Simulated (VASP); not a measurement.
# NdMg2: molecular dynamics

Wanted: temperature and structure of NdMg2 along a short trajectory. The start is a cell from a database of measured crystal structures.

Calculated with VASP 6.6.1; PBEsol, 4f electrons in the core; plane waves and PAW (Nd_3, Mg).

### Step 1. The structure

It takes space group Fd-3m (No. 227, cubic). Conventional cell: a = 8.671 Å, b = 8.671 Å, c = 8.671 Å, α = 90.00°, β = 90.00°, γ = 90.00°. Nearest to Nd lie 12 Mg at 3.59 Å and 4 Nd at 3.75 Å. Nearest to Mg lie 6 Mg at 3.07 Å and 6 Nd at 3.59 Å. Farther neighbours are not listed.

Structure file:

```xyz
6
Lattice="0.0000 4.3355 4.3355 4.3355 0.0000 4.3355 4.3355 4.3355 0.0000" Properties=species:S:1:pos:R:3 pbc="T T T"
Nd    6.5032    6.5032    6.5032
Nd    4.3355    4.3355    4.3355
Mg    3.2516    1.0839    3.2516
Mg    3.2516    3.2516    1.0839
Mg    1.0839    3.2516    3.2516
Mg    1.0839    1.0839    1.0839
```

### Step 2. Relax the host

First cell and atoms are relaxed at a raised cutoff, so that later runs start from this functional's own cell.

Input file INCAR:

```
SYSTEM = NdMg2
PREC = Accurate
ENCUT = 350
EDIFF = 1E-06
NELM = 120
ISMEAR = 1
SIGMA = 0.15
LREAL = .FALSE.
ALGO = Normal
GGA = PS
NBANDS = 21
LORBIT = 11
LWAVE = .FALSE.
LCHARG = .FALSE.
KPAR = 4
IBRION = 2
NSW = 40
ISIF = 3
EDIFFG = -0.02
POTIM = 0.4
```

Input file POSCAR:

```
NdMg2
1.0
    0.0000000000      4.3355000000      4.3355000000
    4.3355000000      0.0000000000      4.3355000000
    4.3355000000      4.3355000000      0.0000000000
Nd Mg
2 4
Direct
    0.7500000000      0.7500000000      0.7500000000
    0.5000000000      0.5000000000      0.5000000000
    0.1250000000      0.6250000000      0.1250000000
    0.1250000000      0.1250000000      0.6250000000
    0.6250000000      0.1250000000      0.1250000000
    0.1250000000      0.1250000000      0.1250000000
```

Input file KPOINTS:

```
Automatic mesh
0
Gamma
5 5 5
0 0 0
```

The projector-augmented-wave data sets are Nd_3 and Mg (PBE family, release 64).

On the command line:

```
> mpirun -np 4 vasp_std
```

Output:

```text
[banner, memory and clock lines left out]
running    4 mpi-ranks, on    1 nodes
 distrk:  each k-point on    1 cores,    4 groups
 distr:  one band on    1 cores,    1 groups

 POSCAR found type information on POSCAR NdMg
 POSCAR found :  2 types and       6 ions
|                                                                             |
|               ----> ADVICE to this user running VASP <----                  |
|                                                                             |
|     You enforced a specific xc type in the INCAR file but a different       |
|     [... a line on the potential file left out ...]
|     I HOPE YOU KNOW WHAT YOU ARE DOING!                                     |
|                                                                             |

 LDA part: xc-table for (Slater+PW92), standard interpolation
 POSCAR, INCAR and KPOINTS ok, starting setup
 FFT: planning ... GRIDC
 FFT: planning ... GRID_SOFT
 FFT: planning ... GRID
 WAVECAR not read
 entering main loop
       N       E                     dE             d eps       ncg     rms          rms(c)
DAV:   1     0.152642366911E+03    0.15264E+03   -0.10233E+04   420   0.888E+02
DAV:   2    -0.614004273831E+01   -0.15878E+03   -0.15521E+03   488   0.238E+02
DAV:   3    -0.174341616334E+02   -0.11294E+02   -0.11008E+02   743   0.451E+01
DAV:   4    -0.179909160288E+02   -0.55675E+00   -0.55424E+00   561   0.994E+00
DAV:   5    -0.180081364626E+02   -0.17220E-01   -0.17216E-01   627   0.159E+00    0.552E+00
DAV:   6    -0.178112936562E+02    0.19684E+00   -0.56652E-01   582   0.273E+00    0.311E+00
DAV:   7    -0.177676258239E+02    0.43668E-01   -0.74365E-02   513   0.211E+00    0.108E+00
DAV:   8    -0.177565843146E+02    0.11042E-01   -0.29832E-02   686   0.112E+00    0.200E-01
DAV:   9    -0.177567683340E+02   -0.18402E-03   -0.25437E-03   531   0.418E-01    0.132E-01
DAV:  10    -0.177565594747E+02    0.20886E-03   -0.27834E-04   582   0.108E-01    0.131E-02
DAV:  11    -0.177565578945E+02    0.15803E-05   -0.23594E-05   632   0.222E-02    0.337E-03
DAV:  12    -0.177565558633E+02    0.20312E-05   -0.72594E-07   348   0.597E-03    0.188E-03
DAV:  13    -0.177565556173E+02    0.24602E-06   -0.19284E-07   345   0.227E-03
   1 F= -.17756556E+02 E0= -.17763245E+02  d E =-.177566E+02
 curvature:   0.00 expect dE= 0.000E+00 dE for cont linesearch  0.000E+00
 trial: gam= 0.00000 g(F)=  0.210E-52 g(S)=  0.340E-01 ort = 0.000E+00 (trialstep = 0.100E+01)
 search vector abs. value=  0.340E-01
 bond charge predicted
       N       E                     dE             d eps       ncg     rms          rms(c)
DAV:   1    -0.178655035895E+02   -0.10895E+00   -0.29141E+00   493   0.123E+01    0.138E+00
DAV:   2    -0.178043018593E+02    0.61202E-01   -0.37612E-01   558   0.359E+00    0.102E+00
DAV:   3    -0.177738936217E+02    0.30408E-01   -0.15672E-01   733   0.218E+00    0.230E-01
DAV:   4    -0.177753777970E+02   -0.14842E-02   -0.11762E-02   531   0.599E-01    0.930E-02
DAV:   5    -0.177769742180E+02   -0.15964E-02   -0.41451E-03   790   0.274E-01    0.140E-01
DAV:   6    -0.177776530539E+02   -0.67884E-03   -0.58288E-04   580   0.137E-01    0.623E-02
DAV:   7    -0.177777870134E+02   -0.13396E-03   -0.36726E-04   667   0.924E-02    0.116E-02
DAV:   8    -0.177777882262E+02   -0.12128E-05   -0.79874E-06   501   0.167E-02    0.318E-03
DAV:   9    -0.177777881653E+02    0.60882E-07   -0.19787E-07   280   0.340E-03
   2 F= -.17777788E+02 E0= -.17784678E+02  d E =-.212325E-01
 trial-energy change:   -0.021233  1 .order   -0.021014   -0.033953   -0.008076
 step:   1.2929(harm=  1.3121)  dis= 0.00000  next Energy=   -17.778976 (dE=-0.224E-01)
 bond charge predicted
       N       E                     dE             d eps       ncg     rms          rms(c)
DAV:   1    -0.177865107599E+02   -0.87225E-02   -0.25145E-01   493   0.363E+00    0.400E-01
DAV:   2    -0.177813633811E+02    0.51474E-02   -0.33615E-02   566   0.106E+00    0.309E-01
DAV:   3    -0.177786460075E+02    0.27174E-02   -0.12554E-02   733   0.615E-01    0.563E-02
DAV:   4    -0.177788028993E+02   -0.15689E-03   -0.81980E-04   541   0.146E-01    0.263E-02
DAV:   5    -0.177789534903E+02   -0.15059E-03   -0.44231E-04   707   0.825E-02    0.435E-02
DAV:   6    -0.177790163137E+02   -0.62823E-04   -0.49787E-05   602   0.415E-02    0.186E-02
DAV:   7    -0.177790300075E+02   -0.13694E-04   -0.25915E-05   662   0.235E-02    0.538E-03
DAV:   8    -0.177790308182E+02   -0.81072E-06   -0.63415E-07   250   0.564E-03
   3 F= -.17779031E+02 E0= -.17785965E+02  d E =-.224752E-01
 curvature:  -0.65 expect dE=-0.175E-05 dE for cont linesearch -0.175E-05
 trial: gam=-0.00880 g(F)=  0.952E-52 g(S)=  0.268E-05 ort = 0.302E-03 (trialstep = 0.106E+01)
 search vector abs. value=  0.311E-09
 reached required accuracy - stopping structural energy minimisation
```

Wall time 18 s (4 MPI ranks of AMD EPYC 9R45, shared host); peak memory 0.92 GiB; 68 s of CPU time.

Lines that name or quote the potential files are left out of all logs, and their timing lines are given in words.

From OUTCAR (step 2):

```text
ion  position               nearest neighbor table
   1  0.750  0.750  0.750-   3 3.59   4 3.59   5 3.59   3 3.59   5 3.59   6 3.59   4 3.59   5 3.59
                             6 3.59   3 3.59   4 3.59   6 3.59   2 3.75   2 3.75   2 3.75   2 3.75
   2  0.500  0.500  0.500-   3 3.59   4 3.59   6 3.59   4 3.59   5 3.59   6 3.59   3 3.59   5 3.59
                             6 3.59   3 3.59   4 3.59   5 3.59   1 3.75   1 3.75   1 3.75   1 3.75
   3  0.125  0.625  0.125-   6 3.07   4 3.07   4 3.07   5 3.07   6 3.07   5 3.07   1 3.59   1 3.59
                             2 3.59   1 3.59   2 3.59   2 3.59
   4  0.125  0.125  0.625-   6 3.07   3 3.07   5 3.07   6 3.07   3 3.07   5 3.07   1 3.59   2 3.59
                             2 3.59   1 3.59   2 3.59   1 3.59
   5  0.625  0.125  0.125-   6 3.07   4 3.07   3 3.07   3 3.07   4 3.07   6 3.07   1 3.59   2 3.59
                             1 3.59   2 3.59   1 3.59   2 3.59
   6  0.125  0.125  0.125-   3 3.07   4 3.07   5 3.07   4 3.07   3 3.07   5 3.07   2 3.59   1 3.59
                             2 3.59   1 3.59   2 3.59   1 3.59

  LATTYP: Found a face centered cubic cell.
 ALAT       =     8.6710000000

 Subroutine GETGRP returns: Found 48 space group operations
 (whereof 24 operations were pure point group operations)

The static configuration has the point symmetry T_d .
 The point group associated with its full space group is O_h .

 Found     10 irreducible k-points:

   k-points           NKPTS =     10   k-points in BZ     NKDIM =     10   number of bands    NBANDS=     21

   dimension x,y,z NGX =    40 NGY =   40 NGZ =   40
   dimension x,y,z NGXF=    80 NGYF=   80 NGZF=   80

   ENCUT  =  350.0 eV  25.72 Ry    5.07 a.u.   9.35  9.35  9.35*2*pi/ulx,y,z

   NELECT =      30.0000    total number of electrons

 k-points in reciprocal lattice and weights: Automatic mesh
   0.00000000  0.00000000  0.00000000       0.008
   0.20000000  0.00000000  0.00000000       0.064
   0.40000000  0.00000000  0.00000000       0.064
   0.20000000  0.20000000  0.00000000       0.048
   0.40000000  0.20000000  0.00000000       0.192
  -0.40000000  0.20000000  0.00000000       0.192
  -0.20000000  0.20000000  0.00000000       0.096
   0.40000000  0.40000000  0.00000000       0.048
  -0.40000000  0.40000000  0.00000000       0.096
  -0.40000000  0.40000000  0.20000000       0.192

 average (electrostatic) potential at core
       1 -36.9853       2 -36.9853       3 -37.9790       4 -37.9790       5 -37.9790
       6 -37.9790

 E-fermi :   2.8648

 k-point     1 :       0.0000    0.0000    0.0000
  band No.  band energies     occupation
    ...
     14       2.0526      2.00000
     15       2.0526      2.00000
     16       2.2061      2.00000
     17       2.2061      2.00000
     18       2.2061      2.00000
     19       4.5079     -0.00000
     20       6.0980      0.00000
     21       6.0980      0.00000

 k-point     2 :       0.2000    0.0000    0.0000
  band No.  band energies     occupation
    ...
     13       1.7623      2.00000
     14       2.2971      2.00000
     15       2.2971      2.00000
     16       2.7164      2.04791
     17       2.7164      2.04791
     18       3.2875     -0.00050
     19       5.1029     -0.00000
     20       5.7012     -0.00000
     21       6.0002      0.00000

 k-point     3 :       0.4000    0.0000    0.0000
  band No.  band energies     occupation
    ...
     11       1.1259      2.00000
     12       1.1259      2.00000
     13       1.7441      2.00000
     14       2.5633      2.01547
     15       2.5633      2.01547
     16       3.0419     -0.07028
     17       3.2737     -0.00080
     18       3.2737     -0.00080
     19       5.1776     -0.00000
     20       5.1776     -0.00000
    ...

  Total       -0.0117837     -0.0117837     -0.0117837      0.0000000     -0.0000000      0.0000000
  in kB       -0.1197561     -0.1197561     -0.1197561      0.0000000     -0.0000000      0.0000000
  external PRESSURE =      -0.1197561 kB  Pullay stress =       0.0000000 kB

  energy-cutoff  :      350.00
  volume of cell :      157.65
      direct lattice vectors                 reciprocal lattice vectors
     0.000000000  4.287672276  4.287672276    -0.116613390  0.116613390  0.116613390
     4.287672276  0.000000000  4.287672276     0.116613390 -0.116613390  0.116613390
     4.287672276  4.287672276 -0.000000000     0.116613390  0.116613390 -0.116613390

 POSITION                                       TOTAL-FORCE (eV/Angst)
 -----------------------------------------------------------------------------------
      6.43151      6.43151      6.43151         0.000000      0.000000      0.000000
      4.28767      4.28767      4.28767        -0.000000     -0.000000     -0.000000
      3.21575      1.07192      3.21575        -0.000000     -0.000000     -0.000000
      3.21575      3.21575      1.07192        -0.000000     -0.000000     -0.000000
      1.07192      3.21575      3.21575        -0.000000     -0.000000     -0.000000
      1.07192      1.07192      1.07192        -0.000000     -0.000000     -0.000000
 -----------------------------------------------------------------------------------
    total drift:                               -0.000000     -0.000000      0.000000

  FREE ENERGIE OF THE ION-ELECTRON SYSTEM (eV)
  ---------------------------------------------------
  free  energy   TOTEN  =       -17.7790308182 eV

  energy  without entropy=      -17.7998319887  energy(sigma->0) =      -17.78596454

 reached required accuracy - stopping structural energy minimisation

 total charge
# of ion       s       p       d       tot
------------------------------------------
    1        2.125   5.792   0.891   8.807
    2        2.125   5.792   0.891   8.807
    3        0.221   0.145   0.010   0.376
    4        0.221   0.145   0.010   0.376
    5        0.221   0.145   0.010   0.376
    6        0.221   0.145   0.010   0.376
--------------------------------------------------
tot          5.135  12.162   1.823  19.119

[... 3 further parts left out ...]
```

The data set Nd_3 holds the 4f electrons frozen in the core, so no f bands or f moments appear. The k-mesh is coarse for a metal. The PAW data sets were made with PBE, which is usual practice but a small mismatch for other functionals. The run keeps the 48 symmetry operations of its start, so it cannot find a distortion of lower symmetry.

The steps of the relaxation:

| step | energy less that of the first step (eV) | largest force (eV/Å) | pressure (GPa) | volume (Å³) |
| --- | --- | --- | --- | --- |
| 1 | 0.0000 | 0.0000 | -1.30 | 162.98 |
| 2 | -0.0212 | 0.0000 | -0.32 | 158.85 |
| 3 | -0.0225 | 0.0000 | -0.01 | 157.65 |

| conventional cell, symmetrised | before | after | change |
| --- | --- | --- | --- |
| a (Å) | 8.671 | 8.575 | -1.1 % |
| b (Å) | 8.671 | 8.575 | -1.1 % |
| c (Å) | 8.671 | 8.575 | -1.1 % |
| volume (Å³/atom) | 27.16 | 26.28 | -3.3 % |

Final coordinates:

```
Nd Mg
1.0
     0.00000    4.28767    4.28767
     4.28767    0.00000    4.28767
     4.28767    4.28767    0.00000
Nd Mg
2 4
Cartesian
  6.4315 6.4315 6.4315
  4.2877 4.2877 4.2877
  3.2158 1.0719 3.2158
  3.2158 3.2158 1.0719
  1.0719 3.2158 3.2158
  1.0719 1.0719 1.0719
```

This step gave:

```yaml
electronic_cycles: 30
electrons: 30
free_energy_toten: -17.78 eV
energy_at_zero_smearing: -17.79 eV
fermi_energy: 2.865 eV
labelled_metallic_from_the_levels_on_this_mesh: yes
```

The run ended after 3 ionic steps, 0.022 eV below its first step, once forces and stress met EDIFFG = -0.02.

(Continued in part 2 of 3.)

[Lines on the potential files, build, host, timing and source positions are cut from VASP's logs without a mark.]

[Logs are printed without paths, hosts, clocks, repeated set-up lines and the standing remarks that a program may print on its own settings, such as how far it seeks lower states.]

[Hosts, paths, dates, database ids (printed as entryN), source tags and the programs' standing remarks are cut or masked in the printed files.]

[Runs that stopped without an error message from VASP are left out.]
